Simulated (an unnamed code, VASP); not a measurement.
**SiO2: VASP beside the unnamed code**

One calculation is typed for both programs; each brings its own data sets. How far apart do they land? The cell is taken from a series of runs on this material, whose earlier steps may have relaxed, scaled, displaced or heated it; both programs get it as it stands.

Method: plane waves, with VASP 6.6.1 beside it; PBEsol, in the unnamed code.

## (1) The structure

Symmetry: P3_221, No. 154, trigonal system. Conventional cell: a = 4.916 Å, b = 4.916 Å, c = 5.408 Å, α = 90.00°, β = 90.00°, γ = 120.00°. Nearest to Si lie 4 O at 1.62 Å. Nearest to O lie 2 Si at 1.62 Å. Farther neighbours and most contacts between anions are not listed.

Structure file:

```
Si O
1.0
     4.91636    0.00000    0.00000
    -2.45818    4.25769    0.00000
     0.00000    0.00000    5.40840
Si O
3 6
Direct
  0.53344 0.53344 0.00000
  0.00000 0.46656 0.33333
  0.46656 0.00000 0.66667
  0.58884 0.86162 0.88560
  0.13838 0.72722 0.55226
  0.27278 0.41116 0.21893
  0.86162 0.58884 0.11440
  0.72722 0.13838 0.44774
  0.41116 0.27278 0.78107
```

## (2) VASP: single point, PBEsol

A single point takes one fixed geometry, so differences don't come from the geometry; what else differs is listed under the comparison.

Lines of VASP's logs that name or quote its potential files are left out.

The input, INCAR:

```
SYSTEM = SiO2
PREC = Accurate
ENCUT = 520
EDIFF = 1E-06
NELM = 120
ISMEAR = 0
SIGMA = 0.01
LREAL = .FALSE.
ALGO = Normal
GGA = PS
NBANDS = 33
LORBIT = 11
LWAVE = .FALSE.
LCHARG = .FALSE.
ISIF = 2
LASPH = .TRUE.
GGA_COMPAT = .FALSE.
EFERMI = MIDGAP
KPAR = 2
```

The input, POSCAR:

```
SiO2
1.0
    4.9163600000      0.0000000000      0.0000000000
   -2.4581800000      4.2576926541      0.0000000000
    0.0000000000      0.0000000000      5.4084000000
Si O
3 6
Direct
    0.5334444745      0.5334444745      1.0000000000
    0.0000000000      0.4665555255      0.3333333333
    0.4665555255      0.0000000000      0.6666666667
    0.5888352510      0.8616184111      0.8855959895
    0.1383815889      0.7272168399      0.5522626561
    0.2727831601      0.4111647490      0.2189293228
    0.8616184111      0.5888352510      0.1144040105
    0.7272168399      0.1383815889      0.4477373439
    0.4111647490      0.2727831601      0.7810706772
```

The input, KPOINTS:

```
Automatic mesh
0
Gamma
4 4 3
0 0 0
```

PAW data sets: Si and O (PBE family, release 64).

Started as:

```sh
$ mpirun -np 2 vasp_std
```

Numbers of over 12 decimals in the logs are rounded to 6 here.

What it wrote:

```text
[banner, memory and clock lines left out]
running    2 mpi-ranks, on    1 nodes
 distrk:  each k-point on    1 cores,    2 groups
 distr:  one band on    1 cores,    1 groups

 POSCAR found type information on POSCAR SiO
 POSCAR found :  2 types and       9 ions
|                                                                             |
|               ----> ADVICE to this user running VASP <----                  |
|                                                                             |
|     You enforced a specific xc type in the INCAR file but a different       |
|     [... a line on the potential file left out ...]
|     I HOPE YOU KNOW WHAT YOU ARE DOING!                                     |
|                                                                             |

 LDA part: xc-table for (Slater+PW92), standard interpolation
 POSCAR, INCAR and KPOINTS ok, starting setup
 FFT: planning ... GRIDC
 FFT: planning ... GRID_SOFT
 FFT: planning ... GRID
 WAVECAR not read
 entering main loop
       N       E                     dE             d eps       ncg     rms          rms(c)
DAV:   1     0.270970390110E+03    0.27097E+03   -0.25254E+04   594   0.135E+03
DAV:   2    -0.638053841438E+02   -0.33478E+03   -0.32294E+03   758   0.305E+02
DAV:   3    -0.823615254220E+02   -0.18556E+02   -0.18463E+02   724   0.754E+01
DAV:   4    -0.825715200660E+02   -0.20999E+00   -0.20965E+00   732   0.900E+00
DAV:   5    -0.825748248054E+02   -0.33047E-02   -0.33038E-02   724   0.111E+00    0.245E+01
DAV:   6    -0.740828936837E+02    0.84919E+01   -0.32053E+01   689   0.301E+01    0.120E+01
DAV:   7    -0.740215124520E+02    0.61381E-01   -0.84060E-01   740   0.462E+00    0.442E+00
DAV:   8    -0.739926183664E+02    0.28894E-01   -0.41990E-02   732   0.159E+00    0.153E+00
DAV:   9    -0.739971032649E+02   -0.44849E-02   -0.16802E-02   724   0.963E-01    0.335E-01
DAV:  10    -0.739986798358E+02   -0.15766E-02   -0.32678E-03   740   0.300E-01    0.937E-02
DAV:  11    -0.739986303193E+02    0.49516E-04   -0.10062E-03   740   0.182E-01    0.216E-02
DAV:  12    -0.739986330235E+02   -0.27042E-05   -0.35122E-05   732   0.351E-02    0.150E-02
DAV:  13    -0.739986360737E+02   -0.30502E-05   -0.14189E-05   740   0.198E-02    0.384E-03
DAV:  14    -0.739986365605E+02   -0.48683E-06   -0.52286E-07   508   0.418E-03
   1 F= -.73998637E+02 E0= -.73998637E+02  d E =0.000000E+00
```

OUTCAR, selected parts (step 2):

```text
ion  position               nearest neighbor table
   1  0.533  0.533  0.000-   4 1.62   7 1.62   9 1.62   6 1.62   3 3.06   3 3.06   2 3.06   2 3.06

  LATTYP: Found a hexagonal cell.
 ALAT       =     4.9163600000
 C/A-ratio  =     1.1000821746

 Subroutine GETGRP returns: Found  6 space group operations
 (whereof  2 operations were pure point group operations)

The static configuration has the point symmetry C_2 .
 The point group associated with its full space group is D_3 .

 Found      9 irreducible k-points:

   k-points           NKPTS =      9   k-points in BZ     NKDIM =      9   number of bands    NBANDS=     33

   dimension x,y,z NGX =    40 NGY =   40 NGZ =   40
   dimension x,y,z NGXF=    80 NGYF=   80 NGZF=   80

   ENCUT  =  520.0 eV  38.22 Ry    6.18 a.u.   9.14  9.14 10.06*2*pi/ulx,y,z

   NELECT =      48.0000    total number of electrons

 k-points in reciprocal lattice and weights: Automatic mesh
   0.00000000  0.00000000  0.00000000       0.021
   0.25000000  0.00000000  0.00000000       0.125
   0.50000000  0.00000000  0.00000000       0.062
   0.25000000  0.25000000  0.00000000       0.125
   0.00000000  0.00000000  0.33333333       0.042
   0.25000000  0.00000000  0.33333333       0.125
   0.00000000  0.25000000  0.33333333       0.125
   0.50000000  0.00000000  0.33333333       0.125
   0.25000000  0.25000000  0.33333333       0.250

 average (electrostatic) potential at core
       1 -86.2169       2 -86.2169       3 -86.2169       4 -72.3177       5 -72.3177
       6 -72.3177       7 -72.3177       8 -72.3177       9 -72.3177

 E-fermi :   3.8852

 k-point     1 :       0.0000    0.0000    0.0000
  band No.  band energies     occupation
    ...
     20      -0.0074      2.00000
     21      -0.0074      2.00000
     22       0.2274      2.00000
     23       0.7183      2.00000
     24       0.7183      2.00000
     25       6.7813      0.00000
     26      10.0874      0.00000
     27      10.0874      0.00000
     28      10.6425      0.00000
     29      10.6425      0.00000
    ...

 k-point     2 :       0.2500    0.0000    0.0000
  band No.  band energies     occupation
    ...
     20      -0.0843      2.00000
     21       0.0078      2.00000
     22       0.1584      2.00000
     23       0.7803      2.00000
     24       0.8645      2.00000
     25       7.6815      0.00000
     26      10.1045      0.00000
     27      10.1614      0.00000
     28      10.6657      0.00000
     29      10.9059      0.00000
    ...

 k-point     3 :       0.5000    0.0000    0.0000
  band No.  band energies     occupation
    ...
     20      -0.0731      2.00000
     21       0.0071      2.00000
     22       0.2803      2.00000
     23       0.7451      2.00000
     24       0.9692      2.00000
     25       9.0487      0.00000
     26       9.8135      0.00000
     27      10.4251      0.00000
     28      10.4458      0.00000
     29      11.4068      0.00000
    ...

  Total        0.7845550      0.7845550      0.9067459     -0.0000000      0.0000000      0.0000000
  in kB       11.1031754     11.1031754     12.8324441     -0.0000000      0.0000000      0.0000000
  external PRESSURE =      11.6795983 kB  Pullay stress =       0.0000000 kB

  energy-cutoff  :      520.00
  volume of cell :      113.21
      direct lattice vectors                 reciprocal lattice vectors
     4.916360000  0.000000000  0.000000000     0.203402517  0.117434498  0.000000000
    -2.458180000  4.257692654  0.000000000     0.000000000  0.234868996  0.000000000
     0.000000000  0.000000000  5.408400000     0.000000000  0.000000000  0.184897567

 POSITION                                       TOTAL-FORCE (eV/Angst)
 -----------------------------------------------------------------------------------
      1.31130      2.27124      0.00000        -0.003460     -0.005993      0.000000
     -1.14688      1.98645      1.80280        -0.003460      0.005993      0.000000
      2.29375      0.00000      3.60560         0.006920      0.000000     -0.000000
      0.77691      3.66851      4.78966         0.007110      0.014710      0.019235
     -1.10730      3.09627      2.98686        -0.016294     -0.001198      0.019235
      0.33038      1.75061      1.18406         0.009184     -0.013512      0.019235
      2.78856      2.50708      0.61874         0.009184      0.013512     -0.019235
      3.23509      0.58919      2.42154         0.007110     -0.014710     -0.019235
      1.35088      1.16143      4.22434        -0.016294      0.001198     -0.019235
 -----------------------------------------------------------------------------------
    total drift:                                0.000007      0.000012      0.000000

  FREE ENERGIE OF THE ION-ELECTRON SYSTEM (eV)
  ---------------------------------------------------
  free  energy   TOTEN  =       -73.9986365605 eV

  energy  without entropy=      -73.9986365605  energy(sigma->0) =      -73.99863656

 total charge
# of ion       s       p       d       tot
------------------------------------------
    1        0.648   1.000   0.000   1.649
    2        0.648   1.000   0.000   1.649
    3        0.648   1.000   0.000   1.649
    4        1.546   3.677   0.000   5.223
    5        1.546   3.677   0.000   5.223
    6        1.546   3.677   0.000   5.223
    7        1.546   3.677   0.000   5.223
    8        1.546   3.677   0.000   5.223
    9        1.546   3.677   0.000   5.223
--------------------------------------------------
tot         11.221  25.065   0.000  36.286

[... 3 further parts left out ...]
```

The run ends at a pressure of 1.17 GPa, with forces up to 0.025 eV/Å.

## (3) the unnamed code: single point, PBEsol

The unnamed code runs on its PAW soft_1 files.

The same cell, functional and mesh now go to the unnamed code, which takes its cutoff from its data sets.

The input, input.yaml:

```yaml
crystal:
  lattice:
    - [4.91636, 0.0, 0.0]
    - [-2.45818, 4.2576926541, 0.0]
    - [0.0, 0.0, 5.4084]
  atoms:
    - { symbol: Si, position: [0.5334444745, 0.5334444745, 0.0] }
    - { symbol: Si, position: [0.0, 0.4665555255, 0.33333333] }
    - { symbol: Si, position: [0.4665555255, 0.0, 0.66666667] }
    - { symbol: O, position: [0.588835251, 0.8616184111, 0.8855959928] }
    - { symbol: O, position: [0.1383815889, 0.7272168399, 0.5522626528] }
    - { symbol: O, position: [0.2727831601, 0.411164749, 0.2189293228] }
    - { symbol: O, position: [0.8616184111, 0.588835251, 0.1144040072] }
    - { symbol: O, position: [0.7272168399, 0.1383815889, 0.4477373472] }
    - { symbol: O, position: [0.411164749, 0.2727831601, 0.7810706772] }
kpoints:
  mp_grid: { grid: [4, 4, 3] }
scf:
  occupations: { method: fixed }
hamiltonian:
  xc: pbesol
  pseudopotentials:
    kind: paw
    frozen_core: stored
    paw: { folder: soft_1 }
    xc_functional: pbe
output:
  forces: false
  stress: false
  efg: { quadrupole_moments_barn: { O: -0.02558 } }
```

Started as:

```sh
$ dft run input.yaml --threads 4 --pin off --max-ram 8192MiB --backend cpu --events-out ev --progress --plain --runs-dir out
```

What it wrote:

```text
Engine: dft, aarch64-unknown-linux-gnu
Pseudopotentials: kind: paw
Pseudopotential: Si, paw, valence charge 4, recommended cutoff 420 eV (normal), soft_1/Si.paw
Pseudopotential: O, paw, valence charge 6, recommended cutoff 420 eV (normal), soft_1/O.paw
Functional definition: PBEsol
  exchange = pbesol_x
  correlation = pbesol_c
Crystal: 9 atoms, lattice volume = 113.211 Å³
Basis set: ecut = 420 eV, 2209 PW (Γ)
Bands: 33, of which v1, the nominal top of the filled ones, is band 24 counted from 1 (23 counted from 0)
Symmetry: 6 space group operations
Space group: P3221 (ITA 154), of the structure as read, at distance tolerance 4.8e-5 Å
k-points: 9 of 48 (time reversal used)
Non-local potential: Si, projectors of the file, l = 0: 2, l = 1: 2, l = 2: 1
Non-local potential: O, projectors of the file, l = 0: 2, l = 1: 2, l = 2: 1
PAW form: soft (Blöchl's): semilocal exchange-correlation on the pseudo side does not see the compensation charge
PAW frozen core: Si, as the file was generated: the input asks for it (`frozen_core: stored`)
PAW frozen core: O, as the file was generated: the input asks for it (`frozen_core: stored`)
PAW one-centre angular grid: Si, 110 points (default); XC on 64 Gauss nodes
PAW one-centre angular grid: O, 110 points (default); XC on 64 Gauss nodes
Initial density: superposition of atomic densities (chi_scale 0.1, normalization cell, long waves kept (reshape's long-wave potential 0.01 eV rms))
Initial wavefunctions: pseudopotential atomic-orbital guess
Functional: x = pbesol(κ = 0.804, μ = 0.123457), c = pbesol(β = 0.046)
SCF iter   1: F=—  HF=-5244.152544 eV  |F-HF|=—  |Δ(HF+E_count)|=         —  Δρ=1.22e-1  dr2=1.54e1  ethr=3.10e-3  ⟨swp⟩=5.0  Hψ=1279  notcnv=0  defer=53
preconditioner: auto → Resta (q_TF=auto, 2.365 Å⁻¹)  ε∞=2.8  [insulator: Δε(μ)=7.038 eV  Ē_g=17.871 eV  n_scr=22 (ndim 8)  ℏωp=24.2 eV  f_vac=0.003  ε∞_Penn≈2.8]
SCF iter   2: F=—  HF=-5239.966168 eV  |F-HF|=—  |Δ(HF+E_count)|=    4.19e0  Δρ=4.32e-2  dr2=8.72e-1  ethr=3.10e-3  ⟨swp⟩=3.0  Hψ=672  notcnv=0  defer=52
SCF iter   3: F=—  HF=-5239.871967 eV  |F-HF|=—  |Δ(HF+E_count)|=   9.42e-2  Δρ=2.07e-2  dr2=2.70e-1  ethr=1.82e-3  ⟨swp⟩=2.0  Hψ=290  notcnv=0  defer=48
automatic band count: iteration 3 solves 32 bands in place of 33: the levels show a gap, and the empty bands left out lie too high to hold charge; the band table lists the bands solved (type scf.n_extra_bands for more)
SCF iter   4: F=—  HF=-5239.867104 eV  |F-HF|=—  |Δ(HF+E_count)|=   4.86e-3  Δρ=1.53e-3  dr2=2.22e-3  ethr=5.62e-4  ⟨swp⟩=3.0  Hψ=501  notcnv=0  defer=51
SCF iter   5: F=—  HF=-5239.871599 eV  |F-HF|=—  |Δ(HF+E_count)|=   4.50e-3  Δρ=2.96e-4  dr2=1.61e-4  ethr=4.62e-6  ⟨swp⟩=3.0  Hψ=512  notcnv=0  defer=53
SCF iter   6: F=—  HF=-5239.871853 eV  |F-HF|=—  |Δ(HF+E_count)|=   2.54e-4  Δρ=8.70e-5  dr2=1.37e-5  ethr=3.36e-7  ⟨swp⟩=2.0  Hψ=447  notcnv=0  defer=53
SCF iter   7: F=—  HF=-5239.871877 eV  |F-HF|=—  |Δ(HF+E_count)|=   2.39e-5  Δρ=1.53e-5  dr2=3.12e-7  ethr=2.85e-8  ⟨swp⟩=2.0  Hψ=511  notcnv=0  defer=49
SCF iter   8: F=-5239.871878 eV  HF=-5239.871878 eV  |F-HF|=1.29e-8  |Δ(HF+E_count)|=   6.85e-7  Δρ=2.77e-6  dr2=9.54e-9  ethr=2.08e-10  ⟨swp⟩=3.0  Hψ=697  notcnv=0
SCF 1 converged in 8 iterations: F = -5239.871878 eV  dr2 = 9.54e-9
  greatest PAW one-centre occupation: 0.860 electrons in one spin orbital (limit 2), on the O atom at site 5 (counted from 0), in its partial waves of l = 0
SCF converged after 8 iterations
Free energy (F): -5239.871878 eV
Harris-Foulkes:  -5239.871878 eV  (|F-HF|=1.29e-8)
Internal energy: -5239.871878 eV  (E = F + TS)
E sigma→0 (E₀):  -5239.871878 eV
Fermi energy:    2.402311 eV
--- Per-component energies (eV) ---
  E_band       = -207.849331
  E_kinetic    = 1162.098926
  E_local      = -2886.236711  (includes V_loc(G=0)·N_el)
  E_nonlocal   = 379.093395
  E_hartree    = 1051.189627
  E_xc         = -595.212874
  E_vxc        = -691.987863  (∫ρ·V_xc dr)
  E_paw        = -2441.832825  (= ΣΔE_a)
  E_vpaw       = -273.202061  (= ΣTr[D̂ρ^β])
  E_aug_tail   = 0.004984  (compensation charges beyond the density's cutoff)
  E_ewald      = -1908.976399
  E_smearing   = -0.000000  (= −TS)
  E_closure    = 0.000000  (closes the sum)
  Σ components = -5239.871878   (vs F -5239.871878, Δ=0.00e0)
--- PAW observables at the nuclei: V_zz in 10²¹ V/m², potentials from the cell's mean, atoms counted from 1 ---
  atom   1  Si V_zz =    +0.660357   η = 0.6943   by run symmetry: allowed
            electrostatic potential = -1354.874810 V   contact ρ = none
  atom   2  Si V_zz =    +0.660357   η = 0.6943   by run symmetry: allowed
            electrostatic potential = -1354.874810 V   contact ρ = none
  atom   3  Si V_zz =    +0.660357   η = 0.6943   by run symmetry: allowed
            electrostatic potential = -1354.874810 V   contact ρ = none
  atom   4  O  V_zz =    +9.420027   η = 0.2320   by run symmetry: allowed   C_q = -5.8265 MHz
            electrostatic potential = -618.855325 V   contact ρ = none
  atom   5  O  V_zz =    +9.420027   η = 0.2320   by run symmetry: allowed   C_q = -5.8265 MHz
            electrostatic potential = -618.855325 V   contact ρ = none
  atom   6  O  V_zz =    +9.420027   η = 0.2320   by run symmetry: allowed   C_q = -5.8265 MHz
            electrostatic potential = -618.855325 V   contact ρ = none
  atom   7  O  V_zz =    +9.420027   η = 0.2320   by run symmetry: allowed   C_q = -5.8265 MHz
            electrostatic potential = -618.855325 V   contact ρ = none
  atom   8  O  V_zz =    +9.420027   η = 0.2320   by run symmetry: allowed   C_q = -5.8265 MHz
            electrostatic potential = -618.855325 V   contact ρ = none
  atom   9  O  V_zz =    +9.420027   η = 0.2320   by run symmetry: allowed   C_q = -5.8265 MHz
            electrostatic potential = -618.855325 V   contact ρ = none
```

The job ended after 2 s (4 threads of Arm Neoverse V1, shared host; peak memory 0.35 GiB).

## (4) Comparison

Known differences besides the potentials themselves: fixed occupations in the unnamed code, narrow Gaussian smearing in VASP; the cutoff is 420 eV in the unnamed code and 520 eV in VASP. Total energies have different zeros and are not compared.

The two programs side by side:

```
              quantity  unnamed  VASP  difference
gap on the k mesh (eV)   5.797  5.792      +0.005
```

A gap on the mesh is an upper bound, since the band edges may lie between its points.

## (5) Outcome

* difference in gap on the k mesh (single point, PBEsol): 0.0046 eV

What this shows: The difference in gap on the k mesh is 0.0046 eV (single point, PBEsol), within the 0.08 eV picked in this series as the mark of a large difference. How closely two codes agree says nothing of how well the functional describes the real material.

[Lines on the potential files, build, host, timing and source positions are cut from VASP's logs without a mark.]

[Logs are printed without paths, hosts, clocks, repeated set-up lines and the standing remarks that a program may print on its own settings, such as how far it seeks lower states.]

[Hosts, paths, dates, database ids (printed as entryN), source tags and the programs' standing remarks are cut or masked in the printed files.]

[VASP runs that did not converge can be left out without a line of their own.]
